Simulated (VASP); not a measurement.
# ZrHg (P4/mmm) in VASP: further runs

The runs below take ZrHg through single point, relaxation of cell and atoms, with PBEsol.

All numbers are computed with VASP 6.6.1; they aren't measurements. Logs are shortened: lines on timing, memory, paths and dates and some standing lists are left out, and cuts for length are marked.

### Step 1. The cell of the first run

It takes space group P4/mmm (No. 123, tetragonal). Conventional cell: a = 3.103 Å, b = 3.103 Å, c = 4.253 Å, α = 90.00°, β = 90.00°, γ = 90.00°. Zr (site symmetry 4/mmm) has 8 Hg at 3.06 Å and 4 Zr at 3.10 Å within 4.0 Å. Hg (site symmetry 4/mmm) has 8 Zr at 3.06 Å and 4 Hg at 3.10 Å within 4.0 Å.

### Step 2. Single point, PBEsol

INCAR reads:

```
PREC = Accurate ; ENCUT = 520
EDIFF = 1E-6 ; ISMEAR = 0
SIGMA = 0.1 ; LREAL = False
LASPH = True ; NELM = 100
ALGO = Normal ; ISIF = 2
LWAVE = False ; LCHARG = False
GGA = PS ; NBANDS = 19
```

KPOINTS reads:

```
Automatic mesh
0
Gamma
  14 14 10
```

POSCAR reads:

```
ZrHg
1.0
    3.1027469758      0.0000000000      0.0000000000
    0.0000000000      3.1027469758      0.0000000000
    0.0000000000      0.0000000000      4.2529879364
Zr Hg
1 1
Direct
    0.5000000000      0.5000000000      0.5000000000
    0.0000000000      0.0000000000      0.0000000000
```

Potentials or basis: VASP PAW PBE potentials, release 64 (Zr_sv, Hg).

Command:

```
$ cat potpaw_PBE.64/Zr_sv/POTCAR potpaw_PBE.64/Hg/POTCAR > POTCAR
$ mpirun -np 1 vasp_std > vasp.out
```

OUTCAR:

```text
PREC = Accurate
   ENCUT = 520
   EDIFF = 1E-6
   ISMEAR = 0
   LREAL = False
   LASPH = True
   NELM = 100
   ISIF = 2
   GGA = PS

 ion  position               nearest neighbor table
   1  0.500  0.500  0.500-   2 3.06   2 3.06   2 3.06   2 3.06   2 3.06   2 3.06   2 3.06   2 3.06

   2  0.000  0.000  0.000-   1 3.06   1 3.06   1 3.06   1 3.06   1 3.06   1 3.06   1 3.06   1 3.06

  LATTYP: Found a simple tetragonal cell.
 ALAT       =     3.1027469758
 C/A-ratio  =     1.3707169710

  Lattice vectors:

 A1 = (   3.1027469758,   0.0000000000,   0.0000000000)
 A2 = (   0.0000000000,   3.1027469758,   0.0000000000)
 A3 = (   0.0000000000,   0.0000000000,   4.2529879364)

Analysis of symmetry for initial positions (statically):
=====================================================================
 Subroutine PRICEL returns:
 Original cell was already a primitive cell.

 Routine SETGRP: Setting up the symmetry group for a
 simple tetragonal supercell.

 Subroutine GETGRP returns: Found 16 space group operations
 (whereof 16 operations were pure point group operations)
 out of a pool of 16 trial point group operations.

The static configuration has the point symmetry D_4h.

Analysis of symmetry for dynamics (positions and initial velocities):
=====================================================================
 Subroutine PRICEL returns:
 Original cell was already a primitive cell.

 Routine SETGRP: Setting up the symmetry group for a
 simple tetragonal supercell.

 Subroutine GETGRP returns: Found 16 space group operations
 (whereof 16 operations were pure point group operations)
 out of a pool of 16 trial point group operations.

The dynamic configuration has the point symmetry D_4h.

 Subroutine INISYM returns: Found 16 space group operations
 (whereof 16 operations are pure point group operations),
 and found     1 'primitive' translations

----------------------------------------------------------------------------------------

                                     Primitive cell

  volume of cell :      40.9437

  direct lattice vectors                    reciprocal lattice vectors
     3.102746976  0.000000000  0.000000000     0.322295053  0.000000000  0.000000000
     0.000000000  3.102746976  0.000000000     0.000000000  0.322295053  0.000000000
     0.000000000  0.000000000  4.252987936     0.000000000  0.000000000  0.235128812

  length of vectors
     3.102746976  3.102746976  4.252987936     0.322295053  0.322295053  0.235128812

  position of ions in fractional coordinates (direct lattice)
     0.500000000  0.500000000  0.500000000
     0.000000000  0.000000000  0.000000000

  ion indices of the primitive-cell ions
   primitive index   ion index
                 1           1
                 2           2

----------------------------------------------------------------------------------------

 KPOINTS: Automatic mesh

Automatic generation of k-mesh.
 Grid dimensions read from file:
 generate k-points for:   14   14   10

 Generating k-lattice:

  Cartesian coordinates                     Fractional coordinates (reciprocal lattice)
     0.023021075  0.000000000  0.000000000     0.071428571  0.000000000  0.000000000
     0.000000000  0.023021075  0.000000000     0.000000000  0.071428571  0.000000000
     0.000000000  0.000000000  0.023512881     0.000000000  0.000000000  0.100000000

  Length of vectors
     0.023021075  0.023021075  0.023512881

  Shift w.r.t. Gamma in fractional coordinates (k-lattice)
     0.000000000  0.000000000  0.000000000

 Subroutine IBZKPT returns following result:
 ===========================================

 Found    216 irreducible k-points:

 Following reciprocal coordinates:
            Coordinates               Weight
  0.000000  0.000000  0.000000      1.000000
  0.071429  0.000000  0.000000      4.000000
  0.142857  0.000000  0.000000      4.000000
  0.214286  0.000000  0.000000      4.000000
  0.285714  0.000000  0.000000      4.000000
  0.357143  0.000000  0.000000      4.000000
[... 16 lines left out ...]
  0.285714  0.214286  0.000000      8.000000
  0.357143  0.214286  0.000000      8.000000
 [... further k-points ...]
   k-points           NKPTS =    216   k-points in BZ     NKDIM =    216   number of bands    NBANDS=     19
   number of dos      NEDOS =    301   number of ions     NIONS =      2
   total plane-waves  NPLWV =  18432
   dimension x,y,z NGX =    24 NGY =   24 NGZ =   32
   dimension x,y,z NGXF=    48 NGYF=   48 NGZF=   64
   ions per type =               1   1
   NGX,Y,Z   is equivalent  to a cutoff of  12.86, 12.86, 12.51 a.u.
   NGXF,Y,Z  is equivalent  to a cutoff of  25.72, 25.72, 25.02 a.u.
 SYSTEM =  unknown system
   PREC   = accura    normal or accurate (medium, high low for compatibility)
   ISTART =      0    job   : 0-new  1-cont  2-samecut
   ICHARG =      2    charge: 1-file 2-atom 10-const
   ISPIN  =      1    spin polarized calculation?
   LNONCOLLINEAR =      F non collinear calculations
   LSORBIT =      F    spin-orbit coupling
   LASPH  =      T    aspherical Exc in radial PAW
   ENCUT  =  520.0 eV  38.22 Ry    6.18 a.u.   5.77  5.77  7.91*2*pi/ulx,y,z
   NELM   =    100;   NELMIN=  2; NELMDL= -5     # of ELM steps
   EDIFF  = 0.1E-05   stopping-criterion for ELM
   LREAL  =      F    real-space projection
   EDIFFG = 0.1E-04   stopping-criterion for IOM
   NSW    =      0    number of steps for IOM
   IBRION =     -1    ionic relax: 0-MD 1-quasi-New 2-CG
   NFREE  =      0    steps in history (QN), initial steepest desc. (CG)
   ISIF   =      2    stress and relaxation
   ISYM   =      2    0-nonsym 1-usesym 2-fastsym
   POTIM  = 0.5000    time-step for ionic-motion
   TEBEG  =    0.0;   TEEND  =   0.0 temperature during run
   PSTRESS=    0.0 pullay stress
   NELECT =      24.0000    total number of electrons
   NUPDOWN=      -1.0000    fix difference up-down
   EMIN   =  10.00;   EMAX   =-10.00  energy-range for DOS
   EFERMI =   0.00;   METHOD = LEGACY
   ISMEAR =     0;   SIGMA  =   0.10  broadening in eV -4-tet -1-fermi 0-gaus
   EFERMI_NEDOS =   21; number of points for ismear=-14 and -15
   IALGO  =     38    algorithm
   IMIX   =      4    mixing-type and parameters
     AMIX     =   0.40;   BMIX     =  1.00
     AMIX_MAG =   1.60;   BMIX_MAG =  1.00
  volume/ion in A,a.u.               =      20.47       138.15
  Fermi-wavevector in a.u.,A,eV,Ry     =   1.370092  2.589098 25.540192  1.877151
  Thomas-Fermi vector in A             =   2.495909
   LORBIT       =      0    0 simple, 1 ext, 2 COOP (PROOUT), +10 PAW based schemes
   GGA     = PS    functional components
   LHFCALC =     F    Hartree Fock is set to
   AEXX    =    0.0000 exact exchange contribution
   IVDW    =     0    specifies the selected vdW correction
   LEPSILON=     F    determine dielectric tensor
   LRPA    =     F    only Hartree local field effects (RPA)
 non-spin polarized calculation
 Gauss-broadening in eV      SIGMA  =   0.10
  energy-cutoff  :      520.00
  volume of cell :       40.94
 maximum number of plane-waves:      1136
 NGX is ok and might be reduce to    24
   NGX = 11   NGY = 11   NGZ = 15

 number of electron      24.0000000 magnetization

 Free energy of the ion-electron system (eV)
  ---------------------------------------------------
  ext. energy  EPLUGINS =         0.00000000
  ---------------------------------------------------
  free energy    TOTEN  =       -10.25754904 eV

  energy without entropy =      -10.24604465  energy(sigma->0) =      -10.25179685

 E-fermi :   7.1897     XC(G=0): -11.8585

 val. band max:        7.1882835661   @ k =   0.2857   0.2857   0.0000
 cond. band min:       7.1901998821   @ k =   0.2143   0.0000   0.0000
 fundamental gap:      0.0019163160
 Fermi energy:         7.1897439921

 k-point     1 :       0.0000    0.0000    0.0000
  band No.  band energies     occupation
      1     -41.6329      2.00000
      2     -19.8286      2.00000
      3     -19.2929      2.00000
      4     -19.2929      2.00000
      5      -1.8524      2.00000
      6      -1.1856      2.00000
[... 11 lines left out ...]
     18      15.3230      0.00000
     19      15.5537      0.00000

 k-point     2 :       0.0714    0.0000    0.0000
  band No.  band energies     occupation
      1     -41.6295      2.00000
      2     -19.8249      2.00000
      3     -19.3300      2.00000
      4     -19.2898      2.00000
      5      -1.7517      2.00000
      6      -1.1421      2.00000
[... 11 lines left out ...]
     18      15.6144      0.00000
     19      16.1678      0.00000

 k-point     3 :       0.1429    0.0000    0.0000
  band No.  band energies     occupation
      1     -41.6199      2.00000
      2     -19.8147      2.00000
      3     -19.4327      2.00000
      4     -19.2813      2.00000
      5      -1.4926      2.00000
      6      -0.9816      2.00000
[... 11 lines left out ...]
     18      16.3433      0.00000
     19      16.4176      0.00000

 k-point     4 :       0.2143    0.0000    0.0000
  band No.  band energies     occupation
      1     -41.6059      2.00000
      2     -19.7998      2.00000
      3     -19.5781      2.00000
      4     -19.2689      2.00000
      5      -1.2439      2.00000
      6      -0.5793      2.00000
[... 11 lines left out ...]
     18      16.3363      0.00000
     19      17.3225      0.00000

 k-point     5 :       0.2857    0.0000    0.0000
  band No.  band energies     occupation
      1     -41.5903      2.00000
      2     -19.7832      2.00000
      3     -19.7357      2.00000
      4     -19.2552      2.00000
      5      -1.0938      2.00000
      6      -0.3165      2.00000
[... 11 lines left out ...]
     18      16.0343      0.00000
     19      18.4679      0.00000

 k-point     6 :       0.3571    0.0000    0.0000
  band No.  band energies     occupation
      1     -41.5762      2.00000
      2     -19.8744      2.00000
      3     -19.7682      2.00000
      4     -19.2427      2.00000
      5      -0.9943      2.00000
      6      -0.4298      2.00000
[... 11 lines left out ...]
     18      15.5656      0.00000
     19      19.0338      0.00000

 k-point     7 :       0.4286    0.0000    0.0000
  band No.  band energies     occupation
      1     -41.5664      2.00000
      2     -19.9687      2.00000
      3     -19.7578      2.00000
      4     -19.2341      2.00000
      5      -0.9326      2.00000
      6      -0.5084      2.00000
[... 11 lines left out ...]
     18      16.0517      0.00000
     19      18.9159      0.00000

 k-point     8 :       0.5000    0.0000    0.0000
  band No.  band energies     occupation
      1     -41.5629      2.00000
      2     -20.0020      2.00000
      3     -19.7541      2.00000
      4     -19.2310      2.00000
      5      -0.9113      2.00000
      6      -0.5360      2.00000
[... 256 lines left out ...]
 k-point    20 :       0.4286    0.1429    0.0000
  band No.  band energies     occupation
      1     -41.5539      2.00000
      2     -19.9487      2.00000
      3     -19.7416      2.00000
      4     -19.3643      2.00000
      5      -0.6130      2.00000
      6      -0.5596      2.00000
[... 11 lines left out ...]
     18      16.3573      0.00000
     19      17.7850      0.00000

 k-point    21 :       0.5000    0.1429    0.0000
  band No.  band energies     occupation
      1     -41.5504      2.00000
      2     -19.9816      2.00000
      3     -19.7378      2.00000
      4     -19.3607      2.00000
      5      -0.5887      2.00000
      6      -0.5883      2.00000
[... 11 lines left out ...]
     18      17.4339      0.00000
     19      17.5532      0.00000

 k-point    22 :       0.2143    0.2143    0.0000
  band No.  band energies     occupation
      1     -41.5793      2.00000
      2     -19.7691      2.00000
      3     -19.5591      2.00000
      4     -19.5337      2.00000
      5      -0.5333      2.00000
      6      -0.4679      2.00000
[... 11 lines left out ...]
     18      14.1298      0.00000
     19      17.5569      0.00000

 k-point    23 :       0.2857    0.2143    0.0000
  band No.  band energies     occupation
      1     -41.5640      2.00000
      2     -19.7514      2.00000
      3     -19.7009      2.00000
      4     -19.5272      2.00000
      5      -0.4996      2.00000
      6      -0.4032      2.00000
[... 11 lines left out ...]
     18      14.8030      0.00000
     19      17.5295      0.00000

 k-point    24 :       0.3571    0.2143    0.0000
  band No.  band energies     occupation
      1     -41.5501      2.00000
      2     -19.8356      2.00000
      3     -19.7354      2.00000
      4     -19.5114      2.00000
      5      -0.5283      2.00000
      6      -0.5280      2.00000
[... 11 lines left out ...]
     18      15.5061      0.00000
     19      17.3676      0.00000

 [... further k-points ...]
[... 5 lines left out ...]
  --------------------------------------------------------------------------------------
  -------------------------------------------------------------------------------------
  Total        0.1052972      0.1052972      0.0920380      0.0000000     -0.0000000      0.0000000
  in kB        4.1204105      4.1204105      3.6015612      0.0000000     -0.0000000      0.0000000
  external PRESSURE =       3.9474607 kB  Pullay stress =       0.0000000 kB

 VOLUME and BASIS-vectors are now :
 -----------------------------------------------------------------------------
  energy-cutoff  :      520.00
  volume of cell :       40.94
      direct lattice vectors                 reciprocal lattice vectors
     3.102746976  0.000000000  0.000000000     0.322295053  0.000000000  0.000000000
     0.000000000  3.102746976  0.000000000     0.000000000  0.322295053  0.000000000
     0.000000000  0.000000000  4.252987936     0.000000000  0.000000000  0.235128812

 POSITION                                       TOTAL-FORCE (eV/Angst)
 -----------------------------------------------------------------------------------
      1.55137      1.55137      2.12649         0.000000      0.000000      0.000000
      0.00000      0.00000      0.00000         0.000000      0.000000      0.000000
 -----------------------------------------------------------------------------------
    total drift:                                0.000000      0.000000     -0.000000

  FREE ENERGIE OF THE ION-ELECTRON SYSTEM (eV)
  ---------------------------------------------------
  free  energy   TOTEN  =       -10.2575490386 eV

  energy  without entropy=      -10.2460446520  energy(sigma->0) =      -10.25179685
```

Wall time 44 s (1 thread of Intel Xeon Platinum 8559C (Emerald Rapids), shared host); peak memory 0.29 GiB.

What came out:

| Item | Value |
| --- | --- |
| Free energy | -10.2575 eV |
| Pressure | 0.4 GPa |
| Band gap on the k mesh | zero (bands 12 and 13 overlap by 1.43 eV) |

Caveat: the PAW data sets were made with another functional, which shifts forces and pressure a little; spin-orbit coupling is left out, which moves the levels of the heavy elements.

### Step 3. Relaxation of cell and atoms, PBEsol

This run uses another cell than the first one, of 20.65 Å³/atom.

INCAR reads:

```
SYSTEM = ZrHg
  PREC = Accurate
  ENCUT = 600
  EDIFF = 1E-6
  ISMEAR = 0
  SIGMA = 0.1
  LREAL = .False.
  LASPH = .True.
  NELM = 100
  ALGO = Normal
  ISIF = 3
  LWAVE = .False.
  LCHARG = .False.
  GGA = PS
  IBRION = 2
  NSW = 100
  EDIFFG = -0.005
```

KPOINTS reads:

```
Automatic mesh
0
Gamma
  14 14 10
  0 0 0
```

POSCAR reads:

```
ZrHg
1.0
    3.1470000000      0.0000000000      0.0000000000
    0.0000000000      3.1470000000      0.0000000000
    0.0000000000      0.0000000000      4.1700000000
Zr Hg
1 1
Direct
    0.5000000000      0.5000000000      0.5000000000
    0.0000000000      0.0000000000      0.0000000000
```

Potentials or basis: VASP PAW PBE potentials, release 64 (Zr_sv, Hg).

Command:

```
$ cat potpaw_PBE.64/Zr_sv/POTCAR potpaw_PBE.64/Hg/POTCAR > POTCAR
$ mpirun -np 1 vasp_std > vasp.out
```

Run time: 5.8 min. Hardware: 1 thread of Intel Xeon Platinum 8559C (Emerald Rapids), shared host; peak memory 0.34 GiB.

It converged, with:

| Property | Result |
| --- | --- |
| Free energy | -10.2578 eV |
| Relaxed volume | 20.56 Å³/atom |
| Relaxed cell | a = 3.109 Å, b = 3.109 Å, c = 4.253 Å, α = 90.00°, β = 90.00°, γ = 90.00° |
| Space group after relaxing (to 0.1 Å) | P4/mmm (No. 123) |
| Energy gained by relaxing | 2.3 meV/atom |
| Ionic steps | 8 |
| Pressure after relaxing | 0.0 GPa |
| Band gap on the k mesh | zero (bands 12 and 13 overlap by 1.42 eV) |

The path:
| step | energy change (eV) | largest force (eV/Å) | pressure (GPa) | volume (Å³) |
| --- | --- | --- | --- | --- |
| 1 | 0.0000 | 0.0000 | -0.24 | 41.30 |
| 2 | -0.0020 | 0.0000 | 0.21 | 41.11 |
| 3 | -0.0033 | 0.0000 | 1.01 | 40.79 |
| 4 | -0.0040 | 0.0000 | 0.75 | 40.86 |
| 5 | -0.0043 | 0.0000 | 0.39 | 40.96 |
| 6 | -0.0046 | 0.0000 | 0.27 | 41.02 |
| 7 | -0.0046 | 0.0000 | -0.11 | 41.15 |
| 8 | -0.0046 | 0.0000 | -0.01 | 41.11 |

Final structure:
```yaml
crystal:
  lattice:
    - [3.10913, 0.00000, 0.00000]
    - [0.00000, 3.10913, 0.00000]
    - [0.00000, 0.00000, 4.25317]
  atoms:
    - { symbol: Zr, position: [0.50000, 0.50000, 0.50000] }
    - { symbol: Hg, position: [0.00000, 0.00000, 0.00000] }
```

Levels at points of the mesh, in eV from the Fermi level:
```
           k point  band 8  band 9  band 10  band 11  band 12  band 13  band 14  band 15  band 16
(0.00, 0.00, 0.00)   -7.10   -7.10    -6.64    -0.89    -0.67     1.32     3.39     3.39     4.48
(0.50, 0.00, 0.00)   -7.18   -6.93    -3.74    -3.61    -1.55    -0.63     1.81     3.19     6.30
(0.50, 0.50, 0.00)   -7.57   -6.02    -2.86     0.57     0.57     1.61     1.61     1.96     4.47
(0.00, 0.00, 0.50)   -7.01   -6.63    -6.38    -4.53    -1.21     1.08     2.04     2.04     4.38
(0.50, 0.00, 0.50)   -7.06   -7.05    -4.21    -1.40    -0.51    -0.08     2.53     3.06     3.46
(0.50, 0.50, 0.50)   -6.84   -6.02    -2.81    -2.13    -2.13     0.11     2.75     6.03     6.90
```

Caveat: the PAW data sets were made with another functional, which shifts forces and pressure a little; spin-orbit coupling is left out, which moves the levels of the heavy elements.
